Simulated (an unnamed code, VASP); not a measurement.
# VBiO4 (Clinobisvanite) in two plane-wave programs

One calculation is typed for both programs; each brings its own data sets. How far apart do they land? The cell is taken from a series of runs on this material, whose earlier steps may have relaxed, scaled, displaced or heated it; both programs get it as it stands.

Main program and level: unnamed code; plane waves, with VASP 6.6.1 beside it; LDA.

### Step 1. Set-up

It takes space group I4_1/a (No. 88, tetragonal). The conventional cell has a = 5.063 Å, b = 5.063 Å, c = 11.431 Å, α = 90.00°, β = 90.00°, γ = 90.00°. Nearest to V lie 4 O at 1.71 Å. Nearest to Bi lie 8 O at 2.40 to 2.43 Å. O has 1 V at 1.71 Å and 2 Bi at 2.40 to 2.43 Å nearest. Farther neighbours and most contacts between anions are not listed.

Coordinates:

```cif
data_structure
_symmetry_space_group_name_H-M 'I4_1/a:1'
_symmetry_Int_Tables_number 88
_cell_length_a 5.0631
_cell_length_b 5.0631
_cell_length_c 11.4305
_cell_angle_alpha 90.000
_cell_angle_beta 90.000
_cell_angle_gamma 90.000
_cell_volume 293.02
loop_
_atom_site_label
_atom_site_type_symbol
_atom_site_symmetry_multiplicity
_atom_site_Wyckoff_symbol
_atom_site_fract_x
_atom_site_fract_y
_atom_site_fract_z
_atom_site_occupancy
V1 V 4 a 0.50000 0.00000 0.75000 1
Bi1 Bi 4 b 0.00000 0.50000 0.75000 1
O1 O 16 f 0.25068 0.85920 0.67013 1
```

### Step 2. VASP: relaxation of cell and atoms, LDA

The relaxed volume is the usual yardstick between codes: in a stiff, nearly cubic crystal its relative difference is about their pressure difference at one cell divided by the bulk modulus.

Lines of VASP's logs that name or quote its potential files are left out.

INCAR

```
SYSTEM = VBiO4
PREC = Accurate
ENCUT = 600
EDIFF = 1E-07
NELM = 120
ISMEAR = 0
SIGMA = 0.01
LREAL = .FALSE.
ALGO = Normal
GGA = PW92
NBANDS = 64
LASPH = .TRUE.
LORBIT = 11
LWAVE = .FALSE.
LCHARG = .FALSE.
ISIF = 3
IBRION = 2
NSW = 80
EDIFFG = -0.005
GGA_COMPAT = .FALSE.
NELMIN = 4
EFERMI = MIDGAP
KPAR = 2
```

POSCAR

```
VBiO4
1.0
    3.5796979988     -5.7152695695     -0.0356075449
    3.5796979988      5.7152695695     -0.0356075449
   -3.5428584751      0.0000000000      3.6158624366
V Bi O
2 2 8
Direct
    0.8750228822      0.1249771178      0.7500000000
    0.1249771178      0.8750228822      0.2500000000
    0.3749906203      0.6250093797      0.7500000000
    0.6250093797      0.3749906203      0.2500000000
    0.9359517478      0.3456465351      0.6414818562
    0.6543534649      0.0640482522      0.8585181438
    0.0640482522      0.6543534649      0.3585181438
    0.3456465351      0.9359517478      0.1414818562
    0.7958736367      0.7055634729      0.8598885020
    0.2944365271      0.2041263633      0.6401114980
    0.2041263633      0.2944365271      0.1401114980
    0.7055634729      0.7958736367      0.3598885020
```

KPOINTS

```
Automatic mesh
0
Gamma
6 6 8
0 0 0
```

Potentials, in the order of the species: V_sv, Bi_d and O (LDA family, release 64).

Launch:

```
> mpirun -np 2 vasp_std
```

Numbers of over 12 decimals in the logs are rounded to 6 here.

The program printed:

```text
[banner, memory and clock lines left out]
running    2 mpi-ranks, on    1 nodes
 distrk:  each k-point on    1 cores,    2 groups
 distr:  one band on    1 cores,    1 groups

 POSCAR found type information on POSCAR V BiO
 POSCAR found :  3 types and      12 ions
|                                                                             |
|               ----> ADVICE to this user running VASP <----                  |
|                                                                             |
|     You enforced a specific xc type in the INCAR file but a different       |
|     [... a line on the potential file left out ...]
|     I HOPE YOU KNOW WHAT YOU ARE DOING!                                     |
|                                                                             |

 LDA part: xc-table for (Slater(with rela. corr.)+PW92), standard interpolation
 POSCAR, INCAR and KPOINTS ok, starting setup
 FFT: planning ... GRIDC
 FFT: planning ... GRID_SOFT
 FFT: planning ... GRID
 WAVECAR not read
 entering main loop
       N       E                     dE             d eps       ncg     rms          rms(c)
DAV:   1     0.167734080990E+04    0.16773E+04   -0.59636E+04 11416   0.215E+03
DAV:   2     0.182089312232E+03   -0.14953E+04   -0.14302E+04 11664   0.640E+02
DAV:   3    -0.102852819024E+03   -0.28494E+03   -0.26961E+03 14144   0.253E+02
DAV:   4    -0.122996355340E+03   -0.20144E+02   -0.20015E+02 12592   0.718E+01
DAV:   5    -0.123851669250E+03   -0.85531E+00   -0.85368E+00 16456   0.155E+01    0.723E+01
DAV:   6    -0.111121542530E+03    0.12730E+02   -0.19266E+02 17240   0.984E+01    0.411E+01
DAV:   7    -0.104351360613E+03    0.67702E+01   -0.14729E+02 14728   0.101E+02    0.344E+01
DAV:   8    -0.101618978912E+03    0.27324E+01   -0.22107E+01 14216   0.214E+01    0.198E+01
DAV:   9    -0.987114345916E+02    0.29075E+01   -0.51652E+00 15552   0.162E+01    0.261E+00
DAV:  10    -0.987012581900E+02    0.10176E-01   -0.63605E-01 15496   0.438E+00    0.230E+00
DAV:  11    -0.987508786899E+02   -0.49620E-01   -0.21992E-01 13648   0.406E+00    0.337E+00
DAV:  12    -0.986906850434E+02    0.60194E-01   -0.12234E-01 12680   0.333E+00    0.187E-01
DAV:  13    -0.986912179503E+02   -0.53291E-03   -0.94167E-03 15984   0.586E-01    0.216E-01
DAV:  14    -0.986914429499E+02   -0.22500E-03   -0.59449E-04 14912   0.138E-01    0.277E-01
DAV:  15    -0.986909053125E+02    0.53764E-03   -0.12171E-03 13688   0.320E-01    0.436E-02
DAV:  16    -0.986909118938E+02   -0.65813E-05   -0.73708E-05 13728   0.435E-02    0.101E-02
DAV:  17    -0.986909110161E+02    0.87765E-06   -0.26024E-06 16256   0.992E-03    0.530E-03
DAV:  18    -0.986909108139E+02    0.20222E-06   -0.63612E-07 11944   0.613E-03    0.814E-04
DAV:  19    -0.986909108137E+02    0.20191E-09   -0.11272E-07  8288   0.270E-03
   1 F= -.98690911E+02 E0= -.98690911E+02  d E =-.986909E+02
[... from here on, the cycles between the ionic steps are left out ...]
   2 F= -.98678688E+02 E0= -.98678688E+02  d E =0.122224E-01
   3 F= -.98695145E+02 E0= -.98695145E+02  d E =-.423430E-02
   4 F= -.98695144E+02 E0= -.98695144E+02  d E =-.423340E-02
   5 F= -.98695395E+02 E0= -.98695395E+02  d E =-.251251E-03
   6 F= -.98695398E+02 E0= -.98695398E+02  d E =-.253299E-03
   7 F= -.98695395E+02 E0= -.98695395E+02  d E =-.250893E-03
   8 F= -.98695398E+02 E0= -.98695398E+02  d E =-.253521E-03
   9 F= -.98695426E+02 E0= -.98695426E+02  d E =-.283586E-04
  10 F= -.98695437E+02 E0= -.98695437E+02  d E =-.395556E-04
  11 F= -.98695447E+02 E0= -.98695447E+02  d E =-.975096E-05
  12 F= -.98695469E+02 E0= -.98695469E+02  d E =-.321935E-04
 curvature:  -1.10 expect dE=-0.592E-04 dE for cont linesearch -0.954E-05
 ZBRENT: increasing intervall
 opt :   0.8831  next Energy=   -98.695486 (dE=-0.490E-04)
 bond charge predicted
       N       E                     dE             d eps       ncg     rms          rms(c)
DAV:   1    -0.986955724665E+02   -0.10294E-03   -0.32848E-02 11432   0.966E-01    0.111E-01
DAV:   2    -0.986955457312E+02    0.26735E-04   -0.94520E-04 11672   0.218E-01    0.651E-02
DAV:   3    -0.986955167789E+02    0.28952E-04   -0.16526E-04 13336   0.113E-01    0.618E-02
DAV:   4    -0.986954839340E+02    0.32845E-04   -0.59881E-05 13416   0.771E-02    0.116E-02
DAV:   5    -0.986954838278E+02    0.10616E-06   -0.14545E-05 15032   0.208E-02    0.394E-03
DAV:   6    -0.986954836653E+02    0.16253E-06   -0.80742E-07 13416   0.649E-03    0.215E-03
DAV:   7    -0.986954836272E+02    0.38061E-07   -0.17749E-07  8208   0.377E-03
  13 F= -.98695484E+02 E0= -.98695484E+02  d E =-.463361E-04
 curvature:  -1.93 expect dE=-0.326E-04 dE for cont linesearch -0.411E-06
 trial: gam= 0.07457 g(F)=  0.506E-05 g(S)=  0.118E-04 ort =-0.108E-04 (trialstep = 0.247E+00)
 search vector abs. value=  0.183E-04
 reached required accuracy - stopping structural energy minimisation
```

From OUTCAR (step 2):

```text
ion  position               nearest neighbor table
   1  0.875  0.125  0.750-   5 1.71   6 1.71  11 1.71  12 1.71
   2  0.125  0.875  0.250-   7 1.71   8 1.71   9 1.71  10 1.71
   3  0.375  0.625  0.750-   5 2.40   6 2.40  12 2.40  11 2.40   8 2.43   7 2.43  10 2.43   9 2.43
                             4 3.82   4 3.82   4 3.82   4 3.82
   4  0.625  0.375  0.250-   7 2.40   8 2.40   9 2.40  10 2.40   6 2.43   5 2.43  12 2.43  11 2.43
                             3 3.82   3 3.82   3 3.82   3 3.82
   5  0.936  0.346  0.641-   1 1.71   3 2.40   4 2.43
   6  0.654  0.064  0.859-   1 1.71   3 2.40   4 2.43
   7  0.064  0.654  0.359-   2 1.71   4 2.40   3 2.43
   8  0.346  0.936  0.141-   2 1.71   4 2.40   3 2.43
   9  0.796  0.706  0.860-   2 1.71   4 2.40   3 2.43
  10  0.294  0.204  0.640-   2 1.71   4 2.40   3 2.43
  11  0.204  0.294  0.140-   1 1.71   3 2.40   4 2.43
  12  0.706  0.796  0.360-   1 1.71   3 2.40   4 2.43

  LATTYP: Found a base centered monoclinic cell.
 ALAT       =     7.1597501800
 B/A-ratio  =     1.5964997174
 C/A-ratio  =     0.7070418916
 COS(beta)  =    -0.7069294168

 Subroutine GETGRP returns: Found  4 space group operations
 (whereof  2 operations were pure point group operations)

The static configuration has the point symmetry S_2 .
 The point group associated with its full space group is C_2h.

 Found     89 irreducible k-points:

   k-points           NKPTS =     89   k-points in BZ     NKDIM =     89   number of bands    NBANDS=     64

   dimension x,y,z NGX =    54 NGY =   54 NGZ =   40
   dimension x,y,z NGXF=   108 NGYF=  108 NGZF=   80

   ENCUT  =  600.0 eV  44.10 Ry    6.64 a.u.  13.47 13.47 10.11*2*pi/ulx,y,z

   NELECT =     104.0000    total number of electrons

 k-points in reciprocal lattice and weights: Automatic mesh
   0.00000000  0.00000000  0.00000000       0.003
   0.16666667  0.00000000  0.00000000       0.014
   0.33333333  0.00000000 -0.00000000       0.014
   0.50000000  0.00000000  0.00000000       0.007
   0.16666667  0.16666667  0.00000000       0.007
   0.33333333  0.16666667  0.00000000       0.014
   0.50000000  0.16666667  0.00000000       0.014
  -0.33333333  0.16666667  0.00000000       0.014
  -0.16666667  0.16666667  0.00000000       0.007
[...]
-0.33333333  0.33333333  0.50000000       0.007
   0.50000000  0.50000000  0.50000000       0.003

 average (electrostatic) potential at core
       1 -75.8699       2 -75.8699       3-104.9314       4-104.9314       5 -70.2472
       6 -70.2472       7 -70.2472       8 -70.2472       9 -70.2470      10 -70.2470
      11 -70.2470      12 -70.2470

 E-fermi :   6.0722

 k-point     1 :       0.0000    0.0000    0.0000
  band No.  band energies     occupation
    ...
     48       3.3324      2.00000
     49       3.9780      2.00000
     50       4.2353      2.00000
     51       4.2357      2.00000
     52       4.4996      2.00000
     53       7.2855      0.00000
     54       7.7847      0.00000
     55       8.0643      0.00000
     56       8.3974      0.00000
     57       9.1155      0.00000
    ...

 k-point     2 :       0.1667    0.0000    0.0000
  band No.  band energies     occupation
    ...
     48       3.6361      2.00000
     49       4.1337      2.00000
     50       4.1928      2.00000
     51       4.2898      2.00000
     52       4.3089      2.00000
     53       7.3230      0.00000
     54       7.7376      0.00000
     55       7.9600      0.00000
     56       8.1562      0.00000
     57       8.8237      0.00000
    ...

 k-point     3 :       0.3333    0.0000   -0.0000
  band No.  band energies     occupation
    ...
     48       3.6268      2.00000
     49       3.8864      2.00000
     50       4.0924      2.00000
     51       4.2177      2.00000
     52       4.7565      2.00000
     53       7.2615      0.00000
     54       7.6535      0.00000
     55       7.8002      0.00000
     56       7.9653      0.00000
     57       8.7292      0.00000
    ...

  Total       -0.0217856      0.0407734     -0.0281363      0.0000000      0.0000000      0.0010933
  in kB       -0.2378326      0.4451210     -0.3071629      0.0000000      0.0000000      0.0119350
  external PRESSURE =      -0.0332915 kB  Pullay stress =       0.0000000 kB

  energy-cutoff  :      600.00
  volume of cell :      146.76
      direct lattice vectors                 reciprocal lattice vectors
     3.585039848 -5.708831636 -0.036335749     0.140867608 -0.087583595  0.138045572
     3.585039848  5.708831636 -0.036335749     0.140867608  0.087583595  0.138045572
    -3.548826086  0.000000000  3.621373995     0.002826844  0.000000000  0.278908497

 POSITION                                       TOTAL-FORCE (eV/Angst)
 -----------------------------------------------------------------------------------
      0.92342     -4.28164      2.67969         0.000000     -0.001092      0.000000
      2.69783      4.28164      0.86901         0.000000      0.001092      0.000000
      0.92342      1.42726      2.67969        -0.000000     -0.000853      0.000000
      2.69783     -1.42726      0.86901         0.000000      0.000853      0.000000
      2.32166     -3.36680      2.27735         0.000087      0.001957      0.003365
     -0.47482     -3.36680      3.08204        -0.000087      0.001957     -0.003365
      1.29959      3.36680      1.27135        -0.000087     -0.001957     -0.003365
      4.09608      3.36680      0.46666         0.000087     -0.001957      0.003365
      2.33182     -0.51231      3.05577         0.002897      0.001277      0.000245
     -0.48498     -0.51231      2.30361        -0.002897      0.001277     -0.000245
      1.28943      0.51231      0.49293        -0.002897     -0.001277     -0.000245
      4.10623      0.51231      1.24509         0.002897     -0.001277      0.000245
 -----------------------------------------------------------------------------------
    total drift:                               -0.000000      0.000000      0.000000

  FREE ENERGIE OF THE ION-ELECTRON SYSTEM (eV)
  ---------------------------------------------------
  free  energy   TOTEN  =       -98.6954836272 eV

  energy  without entropy=      -98.6954836272  energy(sigma->0) =      -98.69548363

 reached required accuracy - stopping structural energy minimisation

 total charge
# of ion       s       p       d       tot
------------------------------------------
    1        2.408   6.436   3.287  12.131
    2        2.408   6.436   3.287  12.131
    3        1.691   0.750  10.031  12.472
    4        1.691   0.750  10.031  12.472
    5        1.571   3.427   0.000   4.998
    6        1.571   3.427   0.000   4.998
    7        1.571   3.427   0.000   4.998
    8        1.571   3.427   0.000   4.998
    9        1.571   3.427   0.000   4.998
   10        1.571   3.427   0.000   4.998
   11        1.571   3.427   0.000   4.998
   12        1.571   3.427   0.000   4.998
--------------------------------------------------
tot         20.765  41.787  26.637  89.188

[... 3 further parts left out ...]
```

The run keeps the 4 symmetry operations of its start, so it cannot find a distortion of lower symmetry.

### Step 3. The unnamed code: relaxation of cell and atoms, LDA

The unnamed code runs on its default PAW (the set named soft_2) files.

The same cell, functional (in two slightly different forms) and mesh now go to the unnamed code, which takes its cutoff from its data sets.

input.yaml

```yaml
crystal:
  lattice:
    - [3.5796979988, -5.7152695695, -0.0356075449]
    - [3.5796979988, 5.7152695695, -0.0356075449]
    - [-3.5428584751, 0.0, 3.6158624366]
  atoms:
    - { symbol: V, position: [0.8750228822, 0.1249771178, 0.75] }
    - { symbol: V, position: [0.1249771178, 0.8750228822, 0.25] }
    - { symbol: Bi, position: [0.3749906203, 0.6250093797, 0.75] }
    - { symbol: Bi, position: [0.6250093797, 0.3749906203, 0.25] }
    - { symbol: O, position: [0.9359517478, 0.3456465351, 0.6414818562] }
    - { symbol: O, position: [0.6543534649, 0.0640482522, 0.8585181438] }
    - { symbol: O, position: [0.0640482522, 0.6543534649, 0.3585181438] }
    - { symbol: O, position: [0.3456465351, 0.9359517478, 0.1414818562] }
    - { symbol: O, position: [0.7958736367, 0.7055634729, 0.859888502] }
    - { symbol: O, position: [0.2944365271, 0.2041263633, 0.640111498] }
    - { symbol: O, position: [0.2041263633, 0.2944365271, 0.140111498] }
    - { symbol: O, position: [0.7055634729, 0.7958736367, 0.359888502] }
kpoints:
  mp_grid: { grid: [6, 6, 8] }
hamiltonian:
  xc: lda
scf:
  occupations: { method: fixed }
output:
  forces: true
  stress: true
  eigenvalues: true
relax:
  adjacent_minimum: "off"
  f_tol: 0.001
  max_steps: 60
  cell: { stress_tol: 0.01 }
```

Launch:

```
> dft run input.yaml --threads 16 --pin off --max-ram 61440MiB --backend cuda --events-out ev --progress --plain --runs-dir out --max-vram 78GiB
```

The program printed:

```text
Engine: dft, aarch64-unknown-linux-gnu
Pseudopotentials: kind: paw
Pseudopotential: V, paw, valence charge 13, recommended cutoff 420 eV (normal), V.paw
Pseudopotential: Bi, paw, valence charge 15, recommended cutoff 420 eV (normal), Bi.paw
Pseudopotential: O, paw, valence charge 6, recommended cutoff 420 eV (normal), O.paw
Functional definition: SPW92
  exchange = slater_x
  correlation = pw_c
device memory: the entry about to start is reckoned to put 10.6 GiB on a device that reports 178.1 GiB free (of which the cap on the GPU budget leaves the run 78.0 GiB)
GPU FFT provider: cuFFT
GPU libraries: cuBLAS 13.8.1, cuFFT 12.4.0, cuSOLVER 12.3.2
GPU matrix products: emulated (plane waves: as basis.precision tells), large ones in fixed point in workspaces of 1.00 GiB
[...]
Basis set: ecut = 420 eV, 2887 PW (Γ)
[...]
k-points: 89 of 288
[...]
- { symbol: O, position: [0.654418, 0.064107, 0.858607] }
    - { symbol: O, position: [0.064107, 0.654418, 0.358607] }
    - { symbol: O, position: [0.345582, 0.935893, 0.141393] }
    - { symbol: O, position: [0.795817, 0.705509, 0.859910] }
    - { symbol: O, position: [0.294491, 0.204183, 0.640090] }
    - { symbol: O, position: [0.204183, 0.294491, 0.140090] }
    - { symbol: O, position: [0.705509, 0.795817, 0.359910] }
```

It took 5.6 s on 1 × NVIDIA GB200 (shared by up to 2 runs) with 16 threads of Arm Neoverse V2, shared host; peak memory 1.2 GiB.

### Step 4. Comparison

Known differences besides the potentials themselves: fixed occupations in the unnamed code, narrow Gaussian smearing in VASP; the cutoff is 420 eV in the unnamed code and 600 eV in VASP; VASP's log shows a relativistic correction to its local exchange, the unnamed code's none. Total energies have different zeros and are not compared.

Both answers:

```csv
quantity,unnamed code,VASP,difference
volume (Å³),146.52,146.76,-0.17 %
"edge a after relaxation, in the typed setting (Å)",6.744,6.741,+0.04 %
"edge c after relaxation, in the typed setting (Å)",5.063,5.070,-0.15 %
```

### Step 5. Summary of results

```yaml
difference_in_volume_relaxation_of_cell_and_atoms_lda: -0.17 %
```

What this shows: The difference in volume is -0.17 % (relaxation of cell and atoms, LDA), within the 1.2 % picked in this series as the mark of a large difference, as far as the stopping tolerances let one tell. How closely two codes agree says nothing of how well the functional describes the real material.

[Lines on the potential files, build, host, timing and source positions are cut from VASP's logs without a mark.]

[Logs are printed without paths, hosts, clocks, repeated set-up lines and the standing remarks that a program may print on its own settings, such as how far it seeks lower states.]

[Hosts, paths, dates, database ids (printed as entryN), source tags and the programs' standing remarks are cut or masked in the printed files.]

[VASP runs that did not converge can be left out without a line of their own.]
